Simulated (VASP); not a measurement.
**CSO: single point with PBE0+D3(BJ)**

The system is CSO.

```
S O C
1.0
     3.33734    1.92681    2.05015
    -3.33734    1.92681    2.05015
     0.00000   -3.85362    2.05015
S O C
1 1 1
Direct
  0.54100 0.54100 0.54100
  0.99149 0.99149 0.99149
  0.79770 0.79770 0.79770
```

The cell comes from a database or a generator and needn't be the stable form of this composition.

The cell isn't the ideal one: volume scaled by 1.04.

| Item | Value |
| --- | --- |
| Program | VASP 6.6.1 |
| Task | single point |
| Functional | PBE0 |
| Dispersion | D3(BJ) |
| Potentials or basis | VASP PAW PBE potentials, release 64 (S, O, C) |
| Cutoff | 520 eV |
| k mesh | 4 × 4 × 4 |
| Occupations | gaussian, width 0.01 eV |
| Spin | no spin polarisation |

```
Pressure                   : -4.8 GPa
Largest force              : 3.060 eV/Å
Band gap on the k mesh     : 6.92 eV, indirect (least direct gap 7.06 eV)
Dispersion energy per atom : -0.083 eV
```

Forces on the atoms (eV/Å):
```
S    0.000  0.000  1.589
O    0.000  0.000 -3.060
C    0.000  0.000  1.471
```

Stress tensor (GPa, compression positive):
```
 -0.62   0.00   0.00
  0.00  -0.62   0.00
  0.00   0.00 -13.24
```

Levels at points of the mesh, in eV from the valence-band top:
```csv
k point,band 4,band 5,band 6,band 7,band 8,band 9,band 10,band 11,band 12,band 13
"(0.00, 0.00, 0.00)",-4.57,-4.57,-4.56,-0.13,-0.13,6.92,6.92,7.50,10.69,13.78
"(0.50, 0.00, 0.00)",-5.18,-4.70,-4.58,-0.44,0.00,7.06,7.52,9.97,10.56,11.32
"(0.50, 0.50, 0.00)",-5.03,-4.70,-4.60,-0.20,-0.15,6.94,7.31,9.08,10.85,12.57
"(0.50, 0.50, 0.50)",-4.99,-4.89,-4.89,-0.50,-0.50,7.73,7.73,9.69,11.55,11.55
```

It took 8.5 min on 1 thread of Intel(R) Xeon(R) Platinum 8488C (Sapphire Rapids), on a shared host, peak memory 0.2 GiB.

Caveat: the standard files for N, O and F lose accuracy on very short bonds; the PAW data sets were made with another functional, which shifts forces and pressure a little. A k mesh can miss the band edges.
